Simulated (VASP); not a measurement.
# ZnPt3 (Pm-3m) in VASP: a series of runs

The runs below take ZnPt3 through single point, relaxation of volume and atoms at fixed shape, with PBEsol.

Program: VASP 6.6.1. These are calculated values, not measurements. Logs are shortened: lines on timing, memory, paths and dates and some standing lists are left out, and cuts for length are marked.

## Step 1: The cell of the first run

The structure is cubic, space group Pm-3m (No. 221). Conventional cell: a = 3.877 Å, b = 3.877 Å, c = 3.877 Å, α = 90.00°, β = 90.00°, γ = 90.00°. Zn (site symmetry m-3m) has 12 Pt at 2.74 Å within 3.6 Å. Pt (site symmetry 4/mmm) has 4 Zn at 2.74 Å and 8 Pt at 2.74 Å within 3.6 Å.

## Step 2: Single point, PBEsol

INCAR

```
ALGO = Normal ; EDIFF = 1E-7
ENCUT = 520 ; GGA = PS
ISIF = 2 ; ISMEAR = -1
LASPH = T ; LCHARG = T
LELF = T ; LREAL = F
LVHAR = T ; LWAVE = F
NBANDS = 29 ; NELM = 60
PREC = Accurate ; SIGMA = 0.05
```

KPOINTS

```
k-points
0
Gamma
  5 5 5
```

POSCAR

```
ZnPt3
1.0
    3.8774250856      0.0000000000      0.0000000000
    0.0000000000      3.8774250856      0.0000000000
    0.0000000000      0.0000000000      3.8774250856
Zn Pt
1 3
Direct
    0.0000000000      0.0000000000      0.0000000000
    0.0000000000      0.5000000000      0.5000000000
    0.5000000000      0.0000000000      0.5000000000
    0.5000000000      0.5000000000      0.0000000000
```

Potentials or basis: VASP PAW PBE potentials, release 64 (Zn, Pt).

Command:

```bash
cat potpaw_PBE.64/Zn/POTCAR potpaw_PBE.64/Pt/POTCAR > POTCAR
mpirun -np 1 vasp_std > vasp.out
```

OUTCAR:

```text
EDIFF = 1E-7
   ENCUT = 520
   GGA = PS
   ISIF = 2
   ISMEAR = -1
   LASPH = T
   LREAL = F
   NELM = 60
   PREC = Accurate

 ion  position               nearest neighbor table
   1  0.000  0.000  0.000-   2 2.74   3 2.74   4 2.74   2 2.74   3 2.74   2 2.74   4 2.74   2 2.74
                             3 2.74   4 2.74   3 2.74   4 2.74
   2  0.000  0.500  0.500-   1 2.74   3 2.74   4 2.74   1 2.74   4 2.74   1 2.74   3 2.74   1 2.74
                             3 2.74   4 2.74   4 2.74   3 2.74
   3  0.500  0.000  0.500-   1 2.74   2 2.74   4 2.74   1 2.74   4 2.74   2 2.74   4 2.74   4 2.74
                             1 2.74   2 2.74   1 2.74   2 2.74
   4  0.500  0.500  0.000-   1 2.74   2 2.74   3 2.74   2 2.74   3 2.74   1 2.74   3 2.74   3 2.74
                             1 2.74   2 2.74   2 2.74   1 2.74

  LATTYP: Found a simple cubic cell.
 ALAT       =     3.8774250856

  Lattice vectors:

 A1 = (   3.8774250856,   0.0000000000,   0.0000000000)
 A2 = (   0.0000000000,   3.8774250856,   0.0000000000)
 A3 = (   0.0000000000,   0.0000000000,   3.8774250856)

Analysis of symmetry for initial positions (statically):
=====================================================================
 Subroutine PRICEL returns:
 Original cell was already a primitive cell.

 Routine SETGRP: Setting up the symmetry group for a
 simple cubic supercell.

 Subroutine GETGRP returns: Found 48 space group operations
 (whereof 48 operations were pure point group operations)
 out of a pool of 48 trial point group operations.

The static configuration has the point symmetry O_h .

Analysis of symmetry for dynamics (positions and initial velocities):
=====================================================================
 Subroutine PRICEL returns:
 Original cell was already a primitive cell.

 Routine SETGRP: Setting up the symmetry group for a
 simple cubic supercell.

 Subroutine GETGRP returns: Found 48 space group operations
 (whereof 48 operations were pure point group operations)
 out of a pool of 48 trial point group operations.

The dynamic configuration has the point symmetry O_h .

 Subroutine INISYM returns: Found 48 space group operations
 (whereof 48 operations are pure point group operations),
 and found     1 'primitive' translations

----------------------------------------------------------------------------------------

                                     Primitive cell

  volume of cell :      58.2949

  direct lattice vectors                    reciprocal lattice vectors
     3.877425086  0.000000000  0.000000000     0.257903113  0.000000000  0.000000000
     0.000000000  3.877425086  0.000000000     0.000000000  0.257903113  0.000000000
     0.000000000  0.000000000  3.877425086     0.000000000  0.000000000  0.257903113

  length of vectors
     3.877425086  3.877425086  3.877425086     0.257903113  0.257903113  0.257903113

  position of ions in fractional coordinates (direct lattice)
     0.000000000  0.000000000  0.000000000
     0.000000000  0.500000000  0.500000000
     0.500000000  0.000000000  0.500000000
     0.500000000  0.500000000  0.000000000

  ion indices of the primitive-cell ions
   primitive index   ion index
                 1           1
                 2           2
                 3           3
                 4           4

----------------------------------------------------------------------------------------

 KPOINTS: k-points

Automatic generation of k-mesh.
 Grid dimensions read from file:
 generate k-points for:    5    5    5

 Generating k-lattice:

  Cartesian coordinates                     Fractional coordinates (reciprocal lattice)
     0.051580623  0.000000000  0.000000000     0.200000000  0.000000000  0.000000000
     0.000000000  0.051580623  0.000000000     0.000000000  0.200000000  0.000000000
     0.000000000  0.000000000  0.051580623     0.000000000  0.000000000  0.200000000

  Length of vectors
     0.051580623  0.051580623  0.051580623

  Shift w.r.t. Gamma in fractional coordinates (k-lattice)
     0.000000000  0.000000000  0.000000000

 Subroutine IBZKPT returns following result:
 ===========================================

 Found     10 irreducible k-points:

 Following reciprocal coordinates:
            Coordinates               Weight
  0.000000  0.000000  0.000000      1.000000
  0.200000  0.000000  0.000000      6.000000
  0.400000  0.000000  0.000000      6.000000
  0.200000  0.200000  0.000000     12.000000
  0.400000  0.200000  0.000000     24.000000
  0.400000  0.400000  0.000000     12.000000
  0.200000  0.200000  0.200000      8.000000
  0.400000  0.200000  0.200000     24.000000
  0.400000  0.400000  0.200000     24.000000
  0.400000  0.400000  0.400000      8.000000
   k-points           NKPTS =     10   k-points in BZ     NKDIM =     10   number of bands    NBANDS=     29
   number of dos      NEDOS =    301   number of ions     NIONS =      4
   total plane-waves  NPLWV =  27000
   dimension x,y,z NGX =    30 NGY =   30 NGZ =   30
   dimension x,y,z NGXF=    60 NGYF=   60 NGZF=   60
   ions per type =               1   3
   NGX,Y,Z   is equivalent  to a cutoff of  12.86, 12.86, 12.86 a.u.
   NGXF,Y,Z  is equivalent  to a cutoff of  25.73, 25.73, 25.73 a.u.
 SYSTEM =  unknown system
   PREC   = accura    normal or accurate (medium, high low for compatibility)
   ISTART =      0    job   : 0-new  1-cont  2-samecut
   ICHARG =      2    charge: 1-file 2-atom 10-const
   ISPIN  =      1    spin polarized calculation?
   LNONCOLLINEAR =      F non collinear calculations
   LSORBIT =      F    spin-orbit coupling
   LASPH  =      T    aspherical Exc in radial PAW
   ENCUT  =  520.0 eV  38.22 Ry    6.18 a.u.   7.21  7.21  7.21*2*pi/ulx,y,z
   NELM   =     60;   NELMIN=  2; NELMDL= -5     # of ELM steps
   EDIFF  = 0.1E-06   stopping-criterion for ELM
   LREAL  =      F    real-space projection
   EDIFFG = 0.1E-05   stopping-criterion for IOM
   NSW    =      0    number of steps for IOM
   IBRION =     -1    ionic relax: 0-MD 1-quasi-New 2-CG
   NFREE  =      0    steps in history (QN), initial steepest desc. (CG)
   ISIF   =      2    stress and relaxation
   ISYM   =      2    0-nonsym 1-usesym 2-fastsym
   POTIM  = 0.5000    time-step for ionic-motion
   TEBEG  =    0.0;   TEEND  =   0.0 temperature during run
   PSTRESS=    0.0 pullay stress
   NELECT =      42.0000    total number of electrons
   NUPDOWN=      -1.0000    fix difference up-down
   EMIN   =  10.00;   EMAX   =-10.00  energy-range for DOS
   EFERMI =   0.00;   METHOD = LEGACY
   ISMEAR =    -1;   SIGMA  =   0.05  broadening in eV -4-tet -1-fermi 0-gaus
   EFERMI_NEDOS =   21; number of points for ismear=-14 and -15
   IALGO  =     38    algorithm
   IMIX   =      4    mixing-type and parameters
     AMIX     =   0.40;   BMIX     =  1.00
     AMIX_MAG =   1.60;   BMIX_MAG =  1.00
  volume/ion in A,a.u.               =      14.57        98.35
  Fermi-wavevector in a.u.,A,eV,Ry     =   1.467623  2.773405 29.305824  2.153917
  Thomas-Fermi vector in A             =   2.583219
   LORBIT       =      0    0 simple, 1 ext, 2 COOP (PROOUT), +10 PAW based schemes
   GGA     = PS    functional components
   LHFCALC =     F    Hartree Fock is set to
   AEXX    =    0.0000 exact exchange contribution
   IVDW    =     0    specifies the selected vdW correction
   LEPSILON=     F    determine dielectric tensor
   LRPA    =     F    only Hartree local field effects (RPA)
 non-spin polarized calculation
  energy-cutoff  :      520.00
  volume of cell :       58.29
 maximum number of plane-waves:      1594
 NGX is ok and might be reduce to    30
   NGX = 15   NGY = 15   NGZ = 15

 number of electron      41.9999957 magnetization

 Free energy of the ion-electron system (eV)
  ---------------------------------------------------
  ext. energy  EPLUGINS =         0.00000000
  ---------------------------------------------------
  free energy    TOTEN  =       -23.72409885 eV

  energy without entropy =      -23.68541403  energy(sigma->0) =      -23.70475644

 E-fermi :   9.2162     XC(G=0): -13.3701

 val. band max:        9.1984280609   @ k =   0.4000   0.2000   0.0000
 cond. band min:       9.2400707567   @ k =   0.4000   0.4000   0.2000
 fundamental gap:      0.0416426959
 Fermi energy:         9.2162315609

 k-point     1 :       0.0000    0.0000    0.0000
  band No.  band energies     occupation
      1      -1.0799      2.00000
      2       1.7544      2.00000
      3       1.7544      2.00000
      4       2.0010      2.00000
      5       2.0054      2.00000
      6       2.0054      2.00000
[... 21 lines left out ...]
     28      19.2178      0.00000
     29      19.2178      0.00000

 k-point     2 :       0.2000    0.0000    0.0000
  band No.  band energies     occupation
      1      -0.5695      2.00000
      2       1.8768      2.00000
      3       1.9288      2.00000
      4       2.0960      2.00000
      5       2.1497      2.00000
      6       2.1497      2.00000
[... 21 lines left out ...]
     28      19.2807      0.00000
     29      19.2807      0.00000

 k-point     3 :       0.4000    0.0000    0.0000
  band No.  band energies     occupation
      1       0.7996      2.00000
      2       1.9518      2.00000
      3       2.2021      2.00000
      4       2.2610      2.00000
      5       2.4280      2.00000
      6       2.4280      2.00000
[... 21 lines left out ...]
     28      17.5638      0.00000
     29      19.0596      0.00000

 k-point     4 :       0.2000    0.2000    0.0000
  band No.  band energies     occupation
      1      -0.0903      2.00000
      2       2.0218      2.00000
      3       2.0455      2.00000
      4       2.1953      2.00000
      5       2.2353      2.00000
      6       2.2581      2.00000
[... 21 lines left out ...]
     28      19.4570      0.00000
     29      20.0533      0.00000

 k-point     5 :       0.4000    0.2000    0.0000
  band No.  band energies     occupation
      1       1.1905      2.00000
      2       2.1683      2.00000
      3       2.2883      2.00000
      4       2.3249      2.00000
      5       2.4392      2.00000
      6       2.4539      2.00000
[... 21 lines left out ...]
     28      18.7142      0.00000
     29      20.5888      0.00000

 k-point     6 :       0.4000    0.4000    0.0000
  band No.  band energies     occupation
      1       2.0456      2.00000
      2       2.3624      2.00000
      3       2.4375      2.00000
      4       2.4618      2.00000
      5       2.5588      2.00000
      6       2.5719      2.00000
[... 21 lines left out ...]
     28      19.6311      0.00000
     29      20.1609      0.00000

 k-point     7 :       0.2000    0.2000    0.2000
  band No.  band energies     occupation
      1       0.3273      2.00000
      2       2.0815      2.00000
      3       2.0815      2.00000
      4       2.3249      2.00000
      5       2.3342      2.00000
      6       2.3342      2.00000
[... 21 lines left out ...]
     28      20.1705      0.00000
     29      20.1705      0.00000

 k-point     8 :       0.4000    0.2000    0.2000
  band No.  band energies     occupation
      1       1.3906      2.00000
      2       2.1063      2.00000
      3       2.2435      2.00000
      4       2.4215      2.00000
      5       2.4884      2.00000
      6       2.6260      2.00000
[... 21 lines left out ...]
     28      19.9760      0.00000
     29      21.0976      0.00000

 k-point     9 :       0.4000    0.4000    0.2000
  band No.  band energies     occupation
      1       1.8000      2.00000
      2       2.1024      2.00000
      3       2.1072      2.00000
      4       2.4963      2.00000
      5       2.6188      2.00000
      6       2.6307      2.00000
[... 21 lines left out ...]
     28      18.8131      0.00000
     29      21.3429      0.00000

 k-point    10 :       0.4000    0.4000    0.4000
  band No.  band energies     occupation
      1       1.6536      2.00000
      2       1.8164      2.00000
      3       1.8164      2.00000
      4       2.0363      2.00000
      5       2.5826      2.00000
      6       2.5826      2.00000
[... 21 lines left out ...]
     28      16.2569      0.00000
     29      24.3817      0.00000

------------------------ aborting loop because EDIFF is reached ----------------------------------------

  FORCE on cell =-STRESS in cart. coord.  units (eV):
  Direction    XX          YY          ZZ          XY          YZ          ZX
  --------------------------------------------------------------------------------------
  -------------------------------------------------------------------------------------
  Total        0.0069186      0.0069186      0.0069186      0.0000000      0.0000000     -0.0000000
  in kB        0.1901517      0.1901517      0.1901517      0.0000000      0.0000000     -0.0000000
  external PRESSURE =       0.1901517 kB  Pullay stress =       0.0000000 kB

 VOLUME and BASIS-vectors are now :
 -----------------------------------------------------------------------------
  energy-cutoff  :      520.00
  volume of cell :       58.29
      direct lattice vectors                 reciprocal lattice vectors
     3.877425086  0.000000000  0.000000000     0.257903113  0.000000000  0.000000000
     0.000000000  3.877425086  0.000000000     0.000000000  0.257903113  0.000000000
     0.000000000  0.000000000  3.877425086     0.000000000  0.000000000  0.257903113

 POSITION                                       TOTAL-FORCE (eV/Angst)
 -----------------------------------------------------------------------------------
      0.00000      0.00000      0.00000         0.000000      0.000000      0.000000
      0.00000      1.93871      1.93871         0.000000      0.000000      0.000000
      1.93871      0.00000      1.93871         0.000000      0.000000      0.000000
      1.93871      1.93871      0.00000         0.000000      0.000000      0.000000
 -----------------------------------------------------------------------------------
    total drift:                                0.000000      0.000000     -0.000000

  FREE ENERGIE OF THE ION-ELECTRON SYSTEM (eV)
  ---------------------------------------------------
  free  energy   TOTEN  =       -23.7240988515 eV

  energy  without entropy=      -23.6854140275  energy(sigma->0) =      -23.70475644
```

Wall time 20 s (1 thread of Intel Xeon Platinum 8259CL at 2.50GHz (Skylake/Cascade Lake), shared host); peak memory 0.17 GiB.

Results:

| Item | Value |
| --- | --- |
| Free energy | -23.7241 eV |
| Pressure | 0.0 GPa |
| Band gap on the k mesh | zero (band 21 reaches 10.03 eV, above the bottom of band 22 at 9.17 eV) |

Caveat: the PAW data sets were made with another functional, which shifts forces and pressure a little; spin-orbit coupling is left out, which moves the levels of the heavy elements.

## Step 3: Relaxation of volume and atoms at fixed shape, PBEsol

This run uses another cell than the first one, of 14.75 Å³/atom, 1.012 times its volume.

INCAR

```
  ALGO = Normal
  EDIFF = 1E-7
  EDIFFG = -0.01
  ENCUT = 600
  GGA = PS
  IBRION = 2
  ISIF = 8
  ISMEAR = -1
  LASPH = True
  LCHARG = False
  LREAL = False
  LWAVE = False
  NELM = 60
  NSW = 80
  PREC = Accurate
  SIGMA = 0.05
```

KPOINTS is that of step 2.

POSCAR

```
ZnPt3
1.0
    3.8930000000      0.0000000000      0.0000000000
    0.0000000000      3.8930000000      0.0000000000
    0.0000000000      0.0000000000      3.8930000000
Zn Pt
1 3
Direct
    0.0000000000      0.0000000000      0.0000000000
    0.0000000000      0.5000000000      0.5000000000
    0.5000000000      0.0000000000      0.5000000000
    0.5000000000      0.5000000000      0.0000000000
```

Potentials or basis: VASP PAW PBE potentials, release 64 (Zn, Pt).

Command:

```bash
cat potpaw_PBE.64/Zn/POTCAR potpaw_PBE.64/Pt/POTCAR > POTCAR
mpirun -np 1 vasp_std > vasp.out
```

It took 38 s on 1 thread of Intel Xeon Platinum 8259CL at 2.50GHz (Skylake/Cascade Lake), shared host; peak memory 0.19 GiB.

It converged, with:

```yaml
Free_energy: -23.7241 eV
Relaxed_volume: 14.58 Å³/atom
Relaxed_cell: a = 3.878 Å, b = 3.878 Å, c = 3.878 Å, α = 90.00°, β = 90.00°, γ = 90.00°
Space_group_after_relaxing_to_0.05_Å: Pm-3m (No. 221)
Energy_gained_by_relaxing: 1.5 meV/atom
Ionic_steps: 3
Pressure_after_relaxing: 0.0 GPa
Band_gap_on_the_k_mesh: zero (band 21 reaches 10.03 eV, above the bottom of band 22 at 9.17 eV)
```

Step by step:
```
step  energy change (eV)  largest force (eV/Å)  pressure (GPa)  volume (Å³)
   1              0.0000                0.0000           -2.79        59.00
   2              0.0242                0.0000            6.74        56.84
   3             -0.0060                0.0000           -0.01        58.32
```

Final structure:
```xyz
4
Lattice="3.8780 0.0000 0.0000 0.0000 3.8780 0.0000 0.0000 0.0000 3.8780" Properties=species:S:1:pos:R:3 pbc="T T T"
Zn    0.0000    0.0000    0.0000
Pt    0.0000    1.9390    1.9390
Pt    1.9390    0.0000    1.9390
Pt    1.9390    1.9390    0.0000
```

Levels at points of the mesh, in eV from the Fermi level:
| k point | band 17 | band 18 | band 19 | band 20 | band 21 | band 22 | band 23 | band 24 | band 25 |
| --- | --- | --- | --- | --- | --- | --- | --- | --- | --- |
| (0.00, 0.00, 0.00) | -0.65 | 0.36 | 0.82 | 0.82 | 0.82 | 1.14 | 1.14 | 1.14 | 7.01 |

Caveat: the PAW data sets were made with another functional, which shifts forces and pressure a little; spin-orbit coupling is left out, which moves the levels of the heavy elements.
